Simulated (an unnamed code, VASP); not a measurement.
# Li3BrO: VASP beside the unnamed code

One calculation is typed for both programs; each brings its own data sets and cutoff. How far apart do they land?

Calculated with the unnamed code; plane waves, with VASP 6.6.1 beside it; single point at LDA and dielectric response at LDA.

**1. Set-up**

It takes space group Pm-3m (No. 221, cubic). The conventional cell has a = 3.949 Å, b = 3.949 Å, c = 3.949 Å, α = 90.00°, β = 90.00°, γ = 90.00°. Br has 12 Li at 2.79 Å nearest. O has 6 Li at 1.97 Å nearest. Nearest to Li lie 2 O at 1.97 Å and 8 Li at 2.79 Å and 4 Br at 2.79 Å. Farther neighbours and most contacts between anions are not listed.

Coordinates:

```cif
data_structure
_symmetry_space_group_name_H-M 'P 1'
_symmetry_Int_Tables_number 1
_cell_length_a 3.9486
_cell_length_b 3.9486
_cell_length_c 3.9486
_cell_angle_alpha 90.000
_cell_angle_beta 90.000
_cell_angle_gamma 90.000
_cell_volume 61.57
loop_
_atom_site_label
_atom_site_type_symbol
_atom_site_fract_x
_atom_site_fract_y
_atom_site_fract_z
_atom_site_occupancy
Br1 Br 0.50000 0.50000 0.50000 1
O2 O 0.00000 0.00000 0.00000 1
Li3 Li 0.50000 0.00000 0.00000 1
Li4 Li 0.00000 0.00000 0.50000 1
Li5 Li 0.00000 0.50000 0.00000 1
```

**2. The unnamed code: single point, LDA**

The unnamed code runs on its default PAW (the set named soft_2) files.

A single point gives forces, pressure and levels at one fixed geometry, so differences don't come from the geometry; what else differs is listed under the comparison.

input.yaml

```yaml
crystal:
  lattice:
    - [3.948643, 0.0, 0.0]
    - [0.0, 3.948643, 0.0]
    - [0.0, 0.0, 3.948643]
  atoms:
    - { symbol: Br, position: [0.5, 0.5, 0.5] }
    - { symbol: O, position: [0.0, 0.0, 0.0] }
    - { symbol: Li, position: [0.5, 0.0, 0.0] }
    - { symbol: Li, position: [0.0, 0.0, 0.5] }
    - { symbol: Li, position: [0.0, 0.5, 0.0] }
hamiltonian:
  xc: lda
  pseudopotentials: { kind: paw }
kpoints:
  mp_grid: { grid: [4, 4, 4] }
scf:
  occupations: { method: gaussian, width: 0.01 }
  n_extra_bands: 5
output:
  forces: true
  stress: true
  eigenvalues: true
```

The run is started by

```bash
$ dft run input.yaml --threads 2 --pin off --max-ram 4608MiB --backend cpu --events-out ev --progress --plain --runs-dir out
```

Numbers of over 12 decimals in the logs are rounded to 6 here.

What it wrote:

```text
scf.n_extra_bands = 5 over 11 filled bands (N_el = 22.0): the run solves 16 bands
Engine: dft, aarch64-unknown-linux-gnu
Pseudopotentials: kind: paw
Pseudopotential: Br, paw, valence charge 7, recommended cutoff 420 eV (normal), Br.paw
Pseudopotential: O, paw, valence charge 6, recommended cutoff 420 eV (normal), O.paw
Pseudopotential: Li, paw, valence charge 3, recommended cutoff 420 eV (normal), Li.paw
Functional definition: SPW92
  exchange = slater_x
  correlation = pw_c
Crystal: 5 atoms, lattice volume = 61.566 Å³
Basis set: ecut = 420 eV, 1213 PW (Γ)
Bands: 16, of which v1, the nominal top of the filled ones, is band 11 counted from 1 (10 counted from 0)
Symmetry: 48 space group operations
Space group: Pm-3m (ITA 221), of the structure as read, at distance tolerance 3.9e-5 Å
k-points: 10 of 64
Non-local potential: Br, projectors of the file, l = 0: 2, l = 1: 2, l = 2: 2
Non-local potential: O, projectors of the file, l = 0: 2, l = 1: 2, l = 2: 1
Non-local potential: Li, projectors of the file, l = 0: 3, l = 1: 2, l = 2: 1
PAW form: soft (Blöchl's): semilocal exchange-correlation on the pseudo side does not see the compensation charge
PAW frozen core: Br, regenerated for the run's functional, and the local potential with it (the file was generated under x = pbe(κ = 0.804, μ = 0.219515), c = pbe(β = 0.066725))
PAW frozen core: O, regenerated for the run's functional, and the local potential with it (the file was generated under x = pbe(κ = 0.804, μ = 0.219515), c = pbe(β = 0.066725))
PAW one-centre angular grid: Br, 110 points (default); XC on 64 Gauss nodes
PAW one-centre angular grid: O, 110 points (default); XC on 64 Gauss nodes
PAW one-centre angular grid: Li, 110 points (default); XC on 64 Gauss nodes
Initial density: superposition of atomic densities (neutral atoms: chi_scale 0, normalization atom), corrected by the library's trained network
Initial wavefunctions: pseudopotential atomic-orbital guess
Functional: x = slater, c = lda
SCF iter   1: F=—  HF=-3860.443746 eV  |F-HF|=—  |Δ(HF+E_count)|=         —  Δρ=1.11e-2  dr2=6.47e-2  ethr=1.77e-3  ⟨swp⟩=6.1  Hψ=871  notcnv=0
preconditioner: auto → Resta (q_TF=auto, 2.298 Å⁻¹)  ε∞=3.3  [insulator: Δε(μ)=4.046 eV  Ē_g=12.380 eV  σ=0.010 eV  W_gap=1.00  n_scr=18 (ndim 8)  ℏωp=18.9 eV  f_vac=0.000  D(μ)=0.00/eV (n_scr^D=0)  ε∞_Penn≈3.3]
SCF iter   2: F=—  HF=-3860.419403 eV  |F-HF|=—  |Δ(HF+E_count)|=   2.43e-2  Δρ=5.07e-3  dr2=7.65e-3  ethr=2.94e-4  ⟨swp⟩=2.4  Hψ=351  notcnv=0  defer=7
SCF iter   3: F=—  HF=-3860.415772 eV  |F-HF|=—  |Δ(HF+E_count)|=   3.63e-3  Δρ=1.95e-3  dr2=1.91e-3  ethr=3.48e-5  ⟨swp⟩=2.0  Hψ=266  notcnv=0  defer=10
SCF iter   4: F=—  HF=-3860.414992 eV  |F-HF|=—  |Δ(HF+E_count)|=   7.80e-4  Δρ=3.72e-4  dr2=6.50e-5  ethr=8.69e-6  ⟨swp⟩=2.0  Hψ=295  notcnv=0  defer=10
SCF iter   5: F=—  HF=-3860.414988 eV  |F-HF|=—  |Δ(HF+E_count)|=   3.43e-6  Δρ=3.76e-5  dr2=7.24e-7  ethr=2.96e-7  ⟨swp⟩=1.3  Hψ=165  notcnv=0  defer=10
SCF iter   6: F=-3860.414988 eV  HF=-3860.414988 eV  |F-HF|=3.20e-9  |Δ(HF+E_count)|=   1.23e-7  Δρ=8.51e-6  dr2=3.56e-8  ethr=4.55e-10  ⟨swp⟩=9.4  Hψ=832  notcnv=0
SCF 1 converged in 6 iterations: F = -3860.414988 eV  dr2 = 3.56e-8
  greatest PAW one-centre occupation: 1.000 electrons in one spin orbital (limit 2), on the Li atom at site 4 (counted from 0), in its partial waves of l = 0
SCF converged after 6 iterations
Free energy (F): -3860.414988 eV
Harris-Foulkes:  -3860.414988 eV  (|F-HF|=3.20e-9)
Internal energy: -3860.414988 eV  (E = F + TS)
E sigma→0 (E₀):  -3860.414988 eV
Fermi energy:    5.663913 eV
--- Per-component energies (eV) ---
  E_band       = -259.354009
  E_kinetic    = 377.155206
  E_local      = -900.671806  (includes V_loc(G=0)·N_el)
  E_nonlocal   = 23.113590
  E_hartree    = 283.860472
  E_xc         = -368.575029
  E_vxc        = -243.479579  (∫ρ·V_xc dr)
  E_paw        = -2363.273853  (= ΣΔE_a)
  E_vpaw       = -83.191191  (= ΣTr[D̂ρ^β])
  E_aug_tail   = 0.002561  (compensation charges beyond the density's cutoff)
  E_ewald      = -912.329561
  E_core_change = 0.303433  (= ΣΔE_core)
  E_smearing   = -0.000000  (= −TS)
  E_closure    = 0.000000  (closes the sum)
  Σ components = -3860.414988   (vs F -3860.414988, Δ=0.00e0)
--- Forces (eV/Å), atoms counted from 1 ---
  atom   1  Br    -0.00000000    -0.00000000     0.00000000
  atom   2  O     -0.00000000    -0.00000000     0.00000000
  atom   3  Li    -0.00000000    -0.00000000    -0.00000000
  atom   4  Li     0.00000000     0.00000000     0.00000000
  atom   5  Li     0.00000000     0.00000000    -0.00000000
  max |Σ_I F_I| component: 2.03e-30 eV/Å
--- Stress (GPa, compression-positive) ---
       -3.253544      -0.000000       0.000000
        0.000000      -3.253544      -0.000000
        0.000000       0.000000      -3.253544
  P = ⅓ Tr σ = -3.2535 GPa (-32.535 kbar)
--- Band table (eV; the first three rows and the last of 10) ---
  k-point 0: bands = [... 7 lower, 0.5760, 3.1260, 3.1260, 3.1260, 7.9961, 9.6671, 9.6671, 14.9509, ... 1 higher]
  k-point 1: bands = [... 7 lower, 0.8968, 2.6474, 2.8154, 2.8154, 8.8389, 9.3924, 11.4119, 12.5336, ... 1 higher]
  k-point 2: bands = [... 7 lower, 1.4461, 2.2624, 2.2624, 2.4109, 9.1529, 9.5824, 11.7072, 11.7072, ... 1 higher]
  k-point 9: bands = [... 7 lower, -0.1494, 2.6117, 2.6117, 2.6117, 11.5653, 11.5653, 11.5653, 12.7697, ... 1 higher]
```

Elapsed: 0.62 s, on 2 threads of Arm Neoverse V1, shared host; peak memory 0.25 GiB.

The run ends at a pressure of -3.25 GPa.

**3. VASP: single point, LDA**

The same cell, functional (in two slightly different forms), mesh and smearing now go to VASP, with its own data sets and cutoff.

Lines of VASP's logs that name or quote its potential files are left out.

INCAR

```
SYSTEM = Li3BrO
PREC = Accurate
ENCUT = 530
EDIFF = 1E-08
NELM = 100
ISMEAR = 0
SIGMA = 0.01
LREAL = .FALSE.
ALGO = Normal
GGA = CA
NBANDS = 17
LORBIT = 11
LWAVE = .TRUE.
LCHARG = .FALSE.
KPAR = 4
```

POSCAR

```
Li3BrO
1.0
    3.9486430000      0.0000000000      0.0000000000
    0.0000000000      3.9486430000      0.0000000000
    0.0000000000      0.0000000000      3.9486430000
Br O Li
1 1 3
Direct
    0.5000000000      0.5000000000      0.5000000000
    0.0000000000      0.0000000000      0.0000000000
    0.5000000000      0.0000000000      0.0000000000
    0.0000000000      0.0000000000      0.5000000000
    0.0000000000      0.5000000000      0.0000000000
```

KPOINTS

```
Automatic mesh
0
Gamma
4 4 4
0 0 0
```

Potentials, in the order of the species: Br, O and Li_sv (PBE family, release 64).

The run is started by

```bash
$ mpirun -np 4 vasp_std
```

What it wrote:

```text
[banner, memory and clock lines left out]
running    4 mpi-ranks, on    1 nodes
 distrk:  each k-point on    1 cores,    4 groups
 distr:  one band on    1 cores,    1 groups

 POSCAR found type information on POSCAR BrO Li
 POSCAR found :  3 types and       5 ions
|                                                                             |
|               ----> ADVICE to this user running VASP <----                  |
|                                                                             |
|     You enforced a specific xc type in the INCAR file but a different       |
|     [... a line on the potential file left out ...]
|     I HOPE YOU KNOW WHAT YOU ARE DOING!                                     |
|                                                                             |

 LDA part: xc-table for (Slater(with rela. corr.)+CA(PZ))
 , standard interpolation
 POSCAR, INCAR and KPOINTS ok, starting setup
 FFT: planning ... GRIDC
 FFT: planning ... GRID_SOFT
 FFT: planning ... GRID
 WAVECAR not read
 entering main loop
       N       E                     dE             d eps       ncg     rms          rms(c)
DAV:   1     0.128867787673E+03    0.12887E+03   -0.10551E+04   340   0.137E+03
DAV:   2    -0.124486542584E+02   -0.14132E+03   -0.13731E+03   410   0.303E+02
DAV:   3    -0.265756617075E+02   -0.14127E+02   -0.14060E+02   651   0.734E+01
DAV:   4    -0.268347325516E+02   -0.25907E+00   -0.25874E+00   461   0.123E+01
DAV:   5    -0.268437161186E+02   -0.89836E-02   -0.89807E-02   518   0.157E+00    0.938E+00
DAV:   6    -0.232526471248E+02    0.35911E+01   -0.12535E+01   355   0.221E+01    0.395E+00
DAV:   7    -0.231381455630E+02    0.11450E+00   -0.12467E+00   446   0.579E+00    0.293E+00
DAV:   8    -0.230175252991E+02    0.12062E+00   -0.37074E-01   354   0.403E+00    0.709E-01
DAV:   9    -0.230008968606E+02    0.16628E-01   -0.12896E-01   425   0.182E+00    0.301E-01
DAV:  10    -0.230010330649E+02   -0.13620E-03   -0.14058E-02   409   0.674E-01    0.998E-02
DAV:  11    -0.230008876116E+02    0.14545E-03   -0.97453E-04   419   0.213E-01    0.251E-02
DAV:  12    -0.230008932195E+02   -0.56078E-05   -0.14794E-04   474   0.731E-02    0.114E-02
DAV:  13    -0.230008870102E+02    0.62093E-05   -0.48353E-05   415   0.395E-02    0.408E-03
DAV:  14    -0.230008872044E+02   -0.19423E-06   -0.21205E-06   392   0.947E-03    0.163E-03
DAV:  15    -0.230008871327E+02    0.71705E-07   -0.62600E-07   450   0.426E-03    0.671E-04
DAV:  16    -0.230008871347E+02   -0.19436E-08   -0.31083E-08   375   0.109E-03
   1 F= -.23000887E+02 E0= -.23000887E+02  d E =-.115024E-37
 writing wavefunctions
```

From OUTCAR (step 3):

```text
ion  position               nearest neighbor table
   1  0.500  0.500  0.500-
   2  0.000  0.000  0.000-   3 1.97   4 1.97   5 1.97   4 1.97   5 1.97   3 1.97
   3  0.500  0.000  0.000-   2 1.97   2 1.97
   4  0.000  0.000  0.500-   2 1.97   2 1.97
   5  0.000  0.500  0.000-   2 1.97   2 1.97

  LATTYP: Found a simple cubic cell.
 ALAT       =     3.9486430000

 Subroutine GETGRP returns: Found 48 space group operations
 (whereof 48 operations were pure point group operations)

The static configuration has the point symmetry O_h .

 Found     10 irreducible k-points:

   k-points           NKPTS =     10   k-points in BZ     NKDIM =     10   number of bands    NBANDS=     17

   dimension x,y,z NGX =    30 NGY =   30 NGZ =   30
   dimension x,y,z NGXF=    60 NGYF=   60 NGZF=   60

   ENCUT  =  530.0 eV  38.95 Ry    6.24 a.u.   7.41  7.41  7.41*2*pi/ulx,y,z

   NELECT =      22.0000    total number of electrons

 k-points in reciprocal lattice and weights: Automatic mesh
   0.00000000  0.00000000  0.00000000       0.016
   0.25000000  0.00000000  0.00000000       0.094
   0.50000000  0.00000000  0.00000000       0.047
   0.25000000  0.25000000  0.00000000       0.188
   0.50000000  0.25000000  0.00000000       0.188
   0.50000000  0.50000000  0.00000000       0.047
   0.25000000  0.25000000  0.25000000       0.125
   0.50000000  0.25000000  0.25000000       0.188
   0.50000000  0.50000000  0.25000000       0.094
   0.50000000  0.50000000  0.50000000       0.016

 average (electrostatic) potential at core
       1 -63.1695       2 -70.0286       3 -59.9518       4 -59.9518       5 -59.9518

 E-fermi :   1.8400

 k-point     1 :       0.0000    0.0000    0.0000
  band No.  band energies     occupation
    ...
      7      -1.2199      2.00000
      8      -1.2199      2.00000
      9       1.3350      2.00000
     10       1.3350      2.00000
     11       1.3350      2.00000
     12       6.2354      0.00000
     13       7.8643      0.00000
     14       7.8643      0.00000
     15      13.1376      0.00000
     16      13.1376      0.00000
    ...

 k-point     2 :       0.2500    0.0000    0.0000
  band No.  band energies     occupation
    ...
      7      -0.8984      2.00000
      8      -0.8984      2.00000
      9       0.8580      2.00000
     10       1.0232      2.00000
     11       1.0232      2.00000
     12       7.0664      0.00000
     13       7.5829      0.00000
     14       9.6185      0.00000
     15      10.7122      0.00000
     16      10.7122      0.00000
    ...

 k-point     3 :       0.5000    0.0000    0.0000
  band No.  band energies     occupation
    ...
      7      -0.3469      2.00000
      8      -0.3469      2.00000
      9       0.4678      2.00000
     10       0.4678      2.00000
     11       0.6226      2.00000
     12       7.3387      0.00000
     13       7.7984      0.00000
     14       9.8888      0.00000
     15       9.8888      0.00000
     16      11.2916      0.00000
    ...

  Total       -1.1841120     -1.1841120     -1.1841120     -0.0000000     -0.0000000      0.0000000
  in kB      -30.8148292    -30.8148292    -30.8148292     -0.0000000     -0.0000000      0.0000000
  external PRESSURE =     -30.8148292 kB  Pullay stress =       0.0000000 kB

  energy-cutoff  :      530.00
  volume of cell :       61.57
      direct lattice vectors                 reciprocal lattice vectors
     3.948643000  0.000000000  0.000000000     0.253251560  0.000000000  0.000000000
     0.000000000  3.948643000  0.000000000     0.000000000  0.253251560  0.000000000
     0.000000000  0.000000000  3.948643000     0.000000000  0.000000000  0.253251560

 POSITION                                       TOTAL-FORCE (eV/Angst)
 -----------------------------------------------------------------------------------
      1.97432      1.97432      1.97432         0.000000      0.000000      0.000000
      0.00000      0.00000      0.00000         0.000000      0.000000      0.000000
      1.97432      0.00000      0.00000         0.000000      0.000000      0.000000
      0.00000      0.00000      1.97432         0.000000      0.000000      0.000000
      0.00000      1.97432      0.00000         0.000000      0.000000      0.000000
 -----------------------------------------------------------------------------------
    total drift:                                0.000000     -0.000000      0.000000

  FREE ENERGIE OF THE ION-ELECTRON SYSTEM (eV)
  ---------------------------------------------------
  free  energy   TOTEN  =       -23.0008871347 eV

  energy  without entropy=      -23.0008871347  energy(sigma->0) =      -23.00088713

 total charge
# of ion       s       p       d       tot
------------------------------------------
    1        1.597   3.283   0.011   4.891
    2        1.526   3.449   0.000   4.975
    3        2.025   0.078   0.000   2.103
    4        2.025   0.078   0.000   2.103
    5        2.025   0.078   0.000   2.103
--------------------------------------------------
tot          9.198   6.965   0.011  16.174

[... 3 further parts left out ...]
```

The PAW data sets were made with PBE, though LDA sets exist; this is a small mismatch.

**4. Differences**

Known differences besides the potentials themselves: the two LDA forms differ slightly; the cutoff is 420 eV in the unnamed code and 530 eV in VASP; the unnamed code makes its cores anew for this functional, VASP keeps those of its PBE data sets; VASP's log shows a relativistic correction to its local exchange, the unnamed code's none. Total energies have different zeros and are not compared.

The two programs side by side:

```
                                        quantity  unnamed  VASP  difference
                                  pressure (GPa)   -3.25  -3.08       -0.17
pressure without the unnamed code's Pulay correction (GPa)   -3.55  -3.08       -0.47
                          gap on the k mesh (eV)   4.246  4.235      +0.011
```

A gap on the mesh is an upper bound, since the band edges may lie between its points. The unnamed code's pressure holds a Pulay correction of 0.29 GPa; VASP's holds none.

(Part 1 of 2 ends here.)

[Lines on the potential files, build, host, timing and source positions are cut from VASP's logs without a mark.]

[Logs are printed without paths, hosts, clocks, repeated set-up lines and the standing remarks that a program may print on its own settings, such as how far it seeks lower states.]

[Hosts, paths, dates, database ids (printed as entryN), source tags and the programs' standing remarks are cut or masked in the printed files.]

[VASP's PBE data sets in a run with another functional are called a small mismatch above; for pressures it isn't always small: they can move by 1 GPa and more.]
